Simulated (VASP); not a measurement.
# Si15Sb (a cell with a defect) in VASP: notebook, part 3 of 3

VASP 6.6.1.

## 5. Single point, LDA

The input, INCAR:

```
  PREC = Accurate
  ENCUT = 400
  EDIFF = 1E-6
  ISMEAR = -1
  SIGMA = 0.01
  LREAL = Auto
  LASPH = T
  NELM = 120
  ALGO = Normal
  ISIF = 2
  LWAVE = F
  LCHARG = F
  NBANDS = 87
  GGA_COMPAT = F
```

The input, KPOINTS:

```
Automatic mesh
0
Gamma
  1 1 1
  0.25 0.25 0.25
```

The input, POSCAR:

```
Si15Sb
1.0
   -5.4697269702      5.4697269702      5.4697269702
    5.4697269702     -5.4697269702      5.4697269702
    5.4697269702      5.4697269702     -5.4697269702
Si Sb
30 2
Direct
   -0.0016761500     -0.0060008876      0.2497556624
   -0.0017951273      0.2497895114     -0.0058904823
   -0.0039787858      0.4995720045      0.7536413582
   -0.0039223213      0.7533293338      0.4998893285
    0.2505496717     -0.0001092747     -0.0000210317
    0.2483689529      0.2437133378      0.7499278037
    0.2481364518      0.7497226232      0.2437580134
    0.5040737110      0.0053773838      0.7554453293
    0.4996313371      0.2173469648      0.5000505217
    0.4992072872      0.4996355360      0.2170475575
    0.5039883810      0.7553129331      0.0057810152
    0.7506445201     -0.0003954687      0.4999454545
    0.7421638185      0.2457258710      0.2460294960
    0.7504017971      0.4997311596      0.0000167713
    0.7814774387      0.7815776113      0.7820123739
   -0.0011737485     -0.0004543467      0.4997280451
   -0.0316283500      0.2179003744      0.2179587137
   -0.0015918299      0.4996797098     -0.0003179379
    0.0073538640      0.7532953992      0.7535929825
    0.2457279762     -0.0057756098      0.2445019178
    0.2453741919      0.2441946815     -0.0058938257
    0.2503212030      0.4994163854      0.7828556356
    0.2502721579      0.7820461474      0.4994483241
    0.4985667447     -0.0004873693     -0.0003048256
    0.5011551570      0.2495092828      0.7555009637
    0.5010084817      0.7552369328      0.2497971632
    0.7513591493      0.0052575440      0.7500858271
    0.7536640970      0.2458419002      0.4998639176
    0.7535929595      0.4995752312      0.2462861667
    0.7511628109      0.7498152686      0.0056874895
    0.2278986615      0.5000406529      0.5004370082
    0.5218738433      0.4993889128      0.4995197550
```

Potentials or basis: VASP PAW LDA potentials, release 64 (Si, Sb).

On the command line:

```
> cat potpaw_LDA.64/Si/POTCAR potpaw_LDA.64/Sb/POTCAR > POTCAR
> mpirun -np 1 vasp_std > vasp.out
```

OUTCAR:

```text
PREC = Accurate
   ENCUT = 400
   EDIFF = 1E-6
   ISMEAR = -1
   LREAL = Auto
   LASPH = T
   NELM = 120
   ISIF = 2

 ion  position               nearest neighbor table
   1  0.998  0.994  0.250-  30 2.32  17 2.33  16 2.35  20 2.36
   2  0.998  0.250  0.994-  27 2.32  17 2.33  18 2.35  21 2.36
   3  0.996  0.500  0.754-  18 2.32  22 2.33  28 2.37  19 2.37
   4  0.996  0.753  0.500-  16 2.32  23 2.33  29 2.37  19 2.37
   5  0.251  1.000  1.000-  19 2.32  21 2.35  20 2.35  24 2.35
   6  0.248  0.244  0.750-  21 2.32  22 2.33  16 2.35  25 2.36
[... 340 lines left out ...]
  Total        0.7216890      0.7240630      0.7185149      0.6505549     -0.7196523      0.6255527
  in kB        1.7664598      1.7722705      1.7586905      1.5923465     -1.7614746      1.5311493
  external PRESSURE =       1.7658069 kB  Pullay stress =       0.0000000 kB

 VOLUME and BASIS-vectors are now :
 -----------------------------------------------------------------------------
  energy-cutoff  :      400.00
  volume of cell :      654.57
      direct lattice vectors                 reciprocal lattice vectors
    -5.469726970  5.469726970  5.469726970     0.000000000  0.091412241  0.091412241
     5.469726970 -5.469726970  5.469726970     0.091412241  0.000000000  0.091412241
     5.469726970  5.469726970 -5.469726970     0.091412241  0.091412241  0.000000000

 POSITION                                       TOTAL-FORCE (eV/Angst)
 -----------------------------------------------------------------------------------
      1.34244      1.38975      9.53137        -0.011073     -0.017574      0.002325
      1.34388      9.53114      1.38868        -0.012926      0.002959     -0.018296
      1.40677      6.83765      4.05827        -0.015662      0.028720      0.014634
      1.40649      4.06203      6.83452        -0.014166      0.007624      0.038118
      9.56830      1.37092      1.36996        -0.025783      0.008094     -0.001091
      4.07644      4.12737     -1.41034         0.014851      0.009178     -0.003613
[... 24 lines left out ...]
      4.22580      1.24871      1.24438        -0.014274      0.021880      0.013508
      2.60925      2.85522      2.85379         0.019787     -0.024243     -0.013253
 -----------------------------------------------------------------------------------
    total drift:                               -0.003067      0.000076     -0.000603

  FREE ENERGIE OF THE ION-ELECTRON SYSTEM (eV)
  ---------------------------------------------------
  free  energy   TOTEN  =      -183.1204777298 eV

  energy  without entropy=     -183.1204706674  energy(sigma->0) =     -183.12047420
```

stdout:

```text
POSCAR found type information on POSCAR SiSb
 POSCAR found :  2 types and      32 ions
 scaLAPACK will be used
 LDA part: xc-table for (Slater(with rela. corr.)+CA(PZ))
 , standard interpolation
 POSCAR, INCAR and KPOINTS ok, starting setup
 FFT: planning ... GRIDC
 FFT: planning ... GRID_SOFT
 FFT: planning ... GRID
 WAVECAR not read
 entering main loop
```

It took 69 s on 1 thread of Intel Xeon (Emerald Rapids), shared host; peak memory 0.42 GiB.

What came out:

```
Free energy   : -183.1205 eV
Pressure      : 0.2 GPa
Largest force : 0.049 eV/Å
```

Forces on the atoms (eV/Å):
```
Si  -0.011 -0.018  0.002
Si  -0.013  0.003 -0.018
Si  -0.016  0.029  0.015
Si  -0.014  0.008  0.038
Si  -0.026  0.008 -0.001
Si   0.015  0.009 -0.004
Si   0.015  0.005  0.011
Si  -0.002 -0.020  0.011
Si   0.003 -0.002  0.026
Si   0.002  0.048  0.002
Si   0.003  0.012 -0.014
Si  -0.005  0.009  0.016
Si  -0.029  0.011  0.015
Si  -0.002  0.019 -0.001
Si  -0.033  0.002  0.002
Si   0.003 -0.003 -0.028
Si   0.030  0.001 -0.007
Si  -0.004 -0.011  0.002
Si   0.036 -0.007 -0.008
Si  -0.012  0.007 -0.020
Si  -0.012 -0.016  0.013
Si   0.002 -0.049  0.006
Si   0.018  0.004 -0.043
Si   0.020 -0.005 -0.002
Si  -0.012  0.009 -0.013
Si  -0.013 -0.015  0.013
Si   0.017  0.008  0.005
Si   0.011 -0.008 -0.026
Si   0.012 -0.038 -0.010
Si   0.012  0.004  0.018
Sb  -0.014  0.022  0.014
Sb   0.020 -0.024 -0.013
```

Levels at points of the mesh, in eV from the Fermi level:
```tsv
k point	band 61	band 62	band 63	band 64	band 65	band 66	band 67	band 68	band 69	band 70
(0.25, 0.25, 0.25)	-1.77	-1.70	-1.66	-1.65	-0.11	0.11	0.20	0.20	0.30	0.31
```

Caveat: the k points lie up to 0.81 Å⁻¹ apart, too coarse for converged energies, forces and pressures; spin-orbit coupling is left out, which moves the levels of the heavy elements.
